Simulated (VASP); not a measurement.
# Ta2O5 (I4mm) in VASP: notebook, part 2 of 2

VASP 6.6.1. Earlier steps stand in the parts before.

## 3. Single point, r2SCAN (atom 1 (Ta) moved +0.075 Å towards its neighbour atom 2 (Ta) at 3.768 Å)

Input file POSCAR:

```
Ta2O5
1.0
   -2.6235558929      2.6235558929      4.7757106040
    2.6235558929     -2.6235558929      4.7757106040
    2.6235558929      2.6235558929     -4.7757106040
Ta O
2 5
Direct
    0.1893949964      0.1893949964      0.0000000000
    0.8027527690      0.8027527690      0.0000000000
    0.0000000000      0.0000000000      0.0000000000
    0.5000000000      0.0000000000      0.0000000000
    0.0000000000      0.5000000000      0.0000000000
    0.0000000000      0.0000000000      0.5000000000
    0.5000000000      0.5000000000      0.5000000000
```

Input file INCAR.step1:

```
SYSTEM = Ta2O5
  PREC = Accurate
  ENCUT = 520
  ISMEAR = 0
  SIGMA = 0.05
  LREAL = .FALSE.
  LASPH = .TRUE.
  NELM = 80
  NBANDS = 35
  GGA = PE
  ALGO = Normal
  EDIFF = 1E-4
  LWAVE = .TRUE.
  LCHARG = .FALSE.
```

Input file INCAR.step2:

```
SYSTEM = Ta2O5
  PREC = Accurate
  ENCUT = 520
  EDIFF = 1E-7
  ISMEAR = 0
  SIGMA = 0.05
  LREAL = .FALSE.
  LASPH = .TRUE.
  NELM = 80
  ALGO = Normal
  ISIF = 2
  LWAVE = .FALSE.
  LCHARG = .FALSE.
  METAGGA = R2SCAN
  LMIXTAU = .TRUE.
  NBANDS = 35
  ISTART = 1
```

Input file KPOINTS:

```
regular mesh
0
G
  8 8 8
  0 0 0
```

Potentials or basis: VASP PAW PBE potentials, release 64 (Ta_pv, O).

Started as:

```bash
$ cat potpaw_PBE.64/Ta_pv/POTCAR potpaw_PBE.64/O/POTCAR > POTCAR
$ cp INCAR.step1 INCAR
$ mpirun -np 1 vasp_std > vasp.out
$ cp INCAR.step2 INCAR
$ mpirun -np 1 vasp_std > vasp.out
```

OUTCAR:

```text
SYSTEM = Ta2O5
   PREC = Accurate
   ENCUT = 520
   EDIFF = 1E-7
   ISMEAR = 0
   LREAL = .FALSE.
   LASPH = .TRUE.
   NELM = 80
   ISIF = 2
   METAGGA = R2SCAN
   ISTART = 1

 ion  position               nearest neighbor table
   1  0.189  0.189  0.000-   3 1.81   4 1.94   5 1.94   7 1.94   6 1.94
   2  0.803  0.803  0.000-   3 1.88   4 1.92   5 1.92   6 1.92   7 1.92
   3  0.000  0.000  0.000-   1 1.81   2 1.88
   4  0.500  0.000  0.000-   2 1.92   1 1.94
   5  0.000  0.500  0.000-   2 1.92   1 1.94
   6  0.000  0.000  0.500-   2 1.92   1 1.94
   7  0.500  0.500  0.500-   2 1.92   1 1.94

  LATTYP: Found a body centered tetragonal cell.
 ALAT       =     5.2471117858
 C/A-ratio  =     1.8203197488

  Lattice vectors:

 A1 = (  -2.6235558929,   2.6235558929,   4.7757106040)
 A2 = (   2.6235558929,  -2.6235558929,   4.7757106040)
 A3 = (   2.6235558929,   2.6235558929,  -4.7757106040)

Analysis of symmetry for initial positions (statically):
=====================================================================
 Subroutine PRICEL returns:
 Original cell was already a primitive cell.

 Routine SETGRP: Setting up the symmetry group for a
 body centered tetragonal supercell.

 Subroutine GETGRP returns: Found  8 space group operations
 (whereof  8 operations were pure point group operations)
 out of a pool of 16 trial point group operations.

The static configuration has the point symmetry C_4v.

Analysis of symmetry for dynamics (positions and initial velocities):
=====================================================================
 Subroutine PRICEL returns:
 Original cell was already a primitive cell.

 Routine SETGRP: Setting up the symmetry group for a
 body centered tetragonal supercell.

 Subroutine GETGRP returns: Found  8 space group operations
 (whereof  8 operations were pure point group operations)
 out of a pool of 16 trial point group operations.

The dynamic configuration has the point symmetry C_4v.

 Subroutine INISYM returns: Found  8 space group operations
 (whereof  8 operations are pure point group operations),
 and found     1 'primitive' translations

----------------------------------------------------------------------------------------

                                     Primitive cell

  volume of cell :     131.4857

  direct lattice vectors                    reciprocal lattice vectors
    -2.623555893  2.623555893  4.775710604     0.000000000  0.190581036  0.104696461
     2.623555893 -2.623555893  4.775710604     0.190581036  0.000000000  0.104696461
     2.623555893  2.623555893 -4.775710604     0.190581036  0.190581036  0.000000000

  length of vectors
     6.047603064  6.047603064  6.047603064     0.217445350  0.217445350  0.269522286

  position of ions in fractional coordinates (direct lattice)
     0.189394996  0.189394996  0.000000000
     0.802752769  0.802752769  0.000000000
     0.000000000  0.000000000  0.000000000
     0.500000000  0.000000000  0.000000000
     0.000000000  0.500000000  0.000000000
     0.000000000  0.000000000  0.500000000
     0.500000000  0.500000000  0.500000000

  ion indices of the primitive-cell ions
   primitive index   ion index
                 1           1
                 2           2
                 3           3
                 4           4
                 5           5
                 6           6
                 7           7

[... 33 lines left out ...]
  0.125000  0.125000  0.000000      8.000000
[... 16 lines left out ...]
  0.250000  0.125000  0.125000     16.000000
  0.375000  0.125000  0.125000      8.000000
 [... further k-points ...]
   k-points           NKPTS =     59   k-points in BZ     NKDIM =     59   number of bands    NBANDS=     35
   number of dos      NEDOS =    301   number of ions     NIONS =      7
   total plane-waves  NPLWV = 110592
   dimension x,y,z NGX =    48 NGY =   48 NGZ =   48
   dimension x,y,z NGXF=    96 NGYF=   96 NGZF=   96
   ions per type =               2   5
   NGX,Y,Z   is equivalent  to a cutoff of  13.19, 13.19, 13.19 a.u.
   NGXF,Y,Z  is equivalent  to a cutoff of  26.39, 26.39, 26.39 a.u.
 SYSTEM =  Ta2O5
   PREC   = accura    normal or accurate (medium, high low for compatibility)
   ISTART =      1    job   : 0-new  1-cont  2-samecut
   ICHARG =      0    charge: 1-file 2-atom 10-const
   ISPIN  =      1    spin polarized calculation?
   LNONCOLLINEAR =      F non collinear calculations
   LSORBIT =      F    spin-orbit coupling
   LASPH  =      T    aspherical Exc in radial PAW
   ENCUT  =  520.0 eV  38.22 Ry    6.18 a.u.  11.24 11.24 11.24*2*pi/ulx,y,z
   NELM   =     80;   NELMIN=  2; NELMDL=  0     # of ELM steps
   EDIFF  = 0.1E-06   stopping-criterion for ELM
   LREAL  =      F    real-space projection
   EDIFFG = 0.1E-05   stopping-criterion for IOM
   NSW    =      0    number of steps for IOM
   IBRION =     -1    ionic relax: 0-MD 1-quasi-New 2-CG
   NFREE  =      0    steps in history (QN), initial steepest desc. (CG)
   ISIF   =      2    stress and relaxation
   ISYM   =      2    0-nonsym 1-usesym 2-fastsym
   POTIM  = 0.5000    time-step for ionic-motion
   TEBEG  =    0.0;   TEEND  =   0.0 temperature during run
   PSTRESS=    0.0 pullay stress
   NELECT =      52.0000    total number of electrons
   NUPDOWN=      -1.0000    fix difference up-down
   EMIN   =  10.00;   EMAX   =-10.00  energy-range for DOS
   EFERMI =   0.00;   METHOD = LEGACY
   ISMEAR =     0;   SIGMA  =   0.05  broadening in eV -4-tet -1-fermi 0-gaus
   EFERMI_NEDOS =   21; number of points for ismear=-14 and -15
   IALGO  =     38    algorithm
   IMIX   =      4    mixing-type and parameters
     AMIX     =   0.40;   BMIX     =  1.00
     AMIX_MAG =   1.60;   BMIX_MAG =  1.00
  volume/ion in A,a.u.               =      18.78       126.76
  Fermi-wavevector in a.u.,A,eV,Ry     =   1.201664  2.270816 19.646765  1.443996
  Thomas-Fermi vector in A             =   2.337467
   LORBIT       =      0    0 simple, 1 ext, 2 COOP (PROOUT), +10 PAW based schemes
   METAGGA = R2SCAN    functional components
   LHFCALC =     F    Hartree Fock is set to
   AEXX    =    0.0000 exact exchange contribution
   IVDW    =     0    specifies the selected vdW correction
   LEPSILON=     F    determine dielectric tensor
   LRPA    =     F    only Hartree local field effects (RPA)
 non-spin polarized calculation
 Gauss-broadening in eV      SIGMA  =   0.05
  energy-cutoff  :      520.00
  volume of cell :      131.49
 maximum number of plane-waves:      3568
 NGX is ok and might be reduce to    48
   NGX = 23   NGY = 23   NGZ = 23

 number of electron      52.0000003 magnetization

 Free energy of the ion-electron system (eV)
  ---------------------------------------------------
  ext. energy  EPLUGINS =         0.00000000
  ---------------------------------------------------
  free energy    TOTEN  =      -147.26379452 eV

  energy without entropy =     -147.26379452  energy(sigma->0) =     -147.26379452

 E-fermi :   0.0289     XC(G=0):  -8.6155

 val. band max:       -0.2970608402   @ k =   0.0000   0.0000   0.0000
 cond. band min:       1.6909379269   @ k =   0.0000   0.0000   0.0000
 fundamental gap:      1.9879987672
 Fermi energy:         0.0289166139

 k-point     1 :       0.0000    0.0000    0.0000
  band No.  band energies     occupation
      1     -36.9557      2.00000
      2     -36.7666      2.00000
      3     -36.5747      2.00000
      4     -36.5747      2.00000
      5     -36.4540      2.00000
      6     -36.4540      2.00000
[... 901 lines left out ...]
     34       5.8392      0.00000
     35       6.5055      0.00000

 [... further k-points ...]

------------------------ aborting loop because EDIFF is reached ----------------------------------------

  FORCE on cell =-STRESS in cart. coord.  units (eV):
  Direction    XX          YY          ZZ          XY          YZ          ZX
  --------------------------------------------------------------------------------------
  -------------------------------------------------------------------------------------
  Total       -1.0237031     -1.0237031      5.0924698      0.0000000      0.0000000      0.0000000
  in kB      -12.4740064    -12.4740064     62.0526610      0.0000000      0.0000000      0.0000000
  external PRESSURE =      12.3682160 kB  Pullay stress =       0.0000000 kB

 VOLUME and BASIS-vectors are now :
 -----------------------------------------------------------------------------
  energy-cutoff  :      520.00
  volume of cell :      131.49
      direct lattice vectors                 reciprocal lattice vectors
    -2.623555893  2.623555893  4.775710604     0.000000000  0.190581036  0.104696461
     2.623555893 -2.623555893  4.775710604     0.190581036  0.000000000  0.104696461
     2.623555893  2.623555893 -4.775710604     0.190581036  0.190581036  0.000000000

 POSITION                                       TOTAL-FORCE (eV/Angst)
 -----------------------------------------------------------------------------------
      0.00000      0.00000      1.80899        -0.000000      0.000000      3.602293
      0.00000      0.00000      7.66743        -0.000000     -0.000000     -1.089938
      0.00000      0.00000      0.00000        -0.000000      0.000000     -1.604553
     -1.31178      1.31178      2.38786         0.172138     -0.172138     -0.226950
      1.31178     -1.31178      2.38786        -0.172138      0.172138     -0.226950
      1.31178      1.31178     -2.38786         0.172138      0.172138     -0.226950
      1.31178      1.31178      2.38786        -0.172138     -0.172138     -0.226950
 -----------------------------------------------------------------------------------
    total drift:                                0.000001      0.000001      0.000021

  FREE ENERGIE OF THE ION-ELECTRON SYSTEM (eV)
  ---------------------------------------------------
  free  energy   TOTEN  =      -147.2637945214 eV

  energy  without entropy=     -147.2637945214  energy(sigma->0) =     -147.26379452
```

It took 21 min on 1 thread of Intel Xeon 6975P-C (Granite Rapids), shared host; peak memory 0.49 GiB.

Results:

```
Free energy            : -147.2638 eV
Pressure               : 1.2 GPa
Largest force          : 3.602 eV/Å
Band gap on the k mesh : 1.99 eV
```

Forces in eV/Å, atoms in the order of the input:
```
Ta   0.000  0.000  3.602
Ta   0.000  0.000 -1.090
O    0.000  0.000 -1.605
O    0.172 -0.172 -0.227
O   -0.172  0.172 -0.227
O    0.172  0.172 -0.227
O   -0.172 -0.172 -0.227
```

Levels at points of the mesh, in eV from the valence-band top:
```csv
k point,band 23,band 24,band 25,band 26,band 27,band 28,band 29,band 30
"(0.00, 0.00, 0.00)",-1.48,-1.21,-1.21,0.00,1.99,2.35,2.35,3.07
"(0.50, 0.00, 0.00)",-2.74,-2.18,-0.84,-0.82,3.44,4.02,4.29,4.51
"(0.50, 0.50, 0.00)",-2.36,-2.29,-2.26,-2.22,2.38,4.41,4.41,4.83
"(0.50, 0.50, 0.50)",-1.52,-1.27,-1.27,0.00,2.14,4.36,4.36,5.30
```

Caveat: the cell differs from its parent crystal (atom 1 (Ta) moved +0.075 Å towards its neighbour atom 2 (Ta) at 3.768 Å); the stress differs along the axes, from -1 to 6 GPa; the PAW data sets were made with another functional, which shifts forces and pressure a little; spin-orbit coupling is left out, which moves the levels of the heavy elements. A k mesh can miss the band edges.
